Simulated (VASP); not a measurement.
**CrBr2: single point with PBE**

CrBr2:

```
Br Cr
1.0
     3.74467   -1.83106    0.00000
     3.74467    1.83106    0.00000
    -0.72685    0.00000    6.46595
Br Cr
2 1
Direct
  0.35423 0.35423 0.76677
  0.64577 0.64577 0.23323
  0.00000 0.00000 0.00000
```

The cell is a database's computed one.

```yaml
Program: VASP 6.6.1
Task: single point
Functional: PBE
Potentials_or_basis: VASP PAW PBE potentials, release 64 (Br, Cr_pv)
Cutoff: 520 eV
k_mesh: 8 × 8 × 4
Occupations: gaussian, width 0.022 eV
Spin: collinear spin, ferromagnetic start
Starting_moments: "[0.0, 0.0, 3.0] μB"
```

| Quantity | Value |
| --- | --- |
| Pressure | -0.2 GPa |
| Largest force | 0.129 eV/Å |
| Band gap on the k mesh | 0.49 eV, indirect (least direct gap 0.69 eV) |
| Net moment | 4.00 μB per cell |
| Site moments | Br -0.02; Cr +3.69 μB |
| Valence electrons inside the program's atomic spheres | Br 4.88; Cr 10.48 |

Forces in eV/Å, atoms in the order of the input:
```
Br   0.040  0.000  0.123
Br  -0.040  0.000 -0.123
Cr   0.000  0.000  0.000
```

Stress tensor (GPa, compression positive):
```
-0.07  0.00 -0.19
 0.00 -0.45  0.00
-0.19  0.00 -0.11
```

Levels at points of the mesh, in eV from the valence-band top:
Spin up:
```csv
k point,band 13,band 14,band 15,band 16,band 17,band 18
"(0.00, 0.00, 0.00)",-1.07,-0.94,-0.13,1.03,2.61,3.79
"(0.50, 0.00, 0.00)",-1.11,-0.83,-0.02,1.01,4.09,4.23
"(0.50, 0.50, 0.00)",-0.88,-0.70,-0.05,1.09,4.80,5.13
"(0.00, 0.00, 0.50)",-1.07,-0.93,-0.06,1.11,3.82,3.92
"(0.50, 0.00, 0.50)",-1.11,-0.84,-0.09,1.04,3.94,4.16
"(0.50, 0.50, 0.50)",-0.88,-0.69,0.00,0.97,4.01,4.29
```
Spin down:
```
           k point  band 9  band 10  band 11  band 12  band 13  band 14
(0.00, 0.00, 0.00)   -2.37    -2.37    -2.28     1.70     2.02     2.35
(0.50, 0.00, 0.00)   -3.25    -3.07    -2.95     1.85     2.59     2.61
(0.50, 0.50, 0.00)   -3.38    -3.25    -2.84     1.51     2.64     2.87
(0.00, 0.00, 0.50)   -3.14    -2.44    -2.41     1.72     2.19     2.36
(0.50, 0.00, 0.50)   -3.27    -3.22    -2.71     1.92     2.60     2.63
(0.50, 0.50, 0.50)   -3.10    -2.74    -2.68     1.48     2.56     2.83
```

It took 2 min on 1 thread of Intel(R) Xeon(R) 6975P-C (Granite Rapids) (shared host), peak memory 0.41 GiB.

Caveat: this functional lacks dispersion, which binds the layers, so the pressure and a relaxed spacing across them are unreliable. PBE gaps usually lie below the measured ones, often by a third to a half.
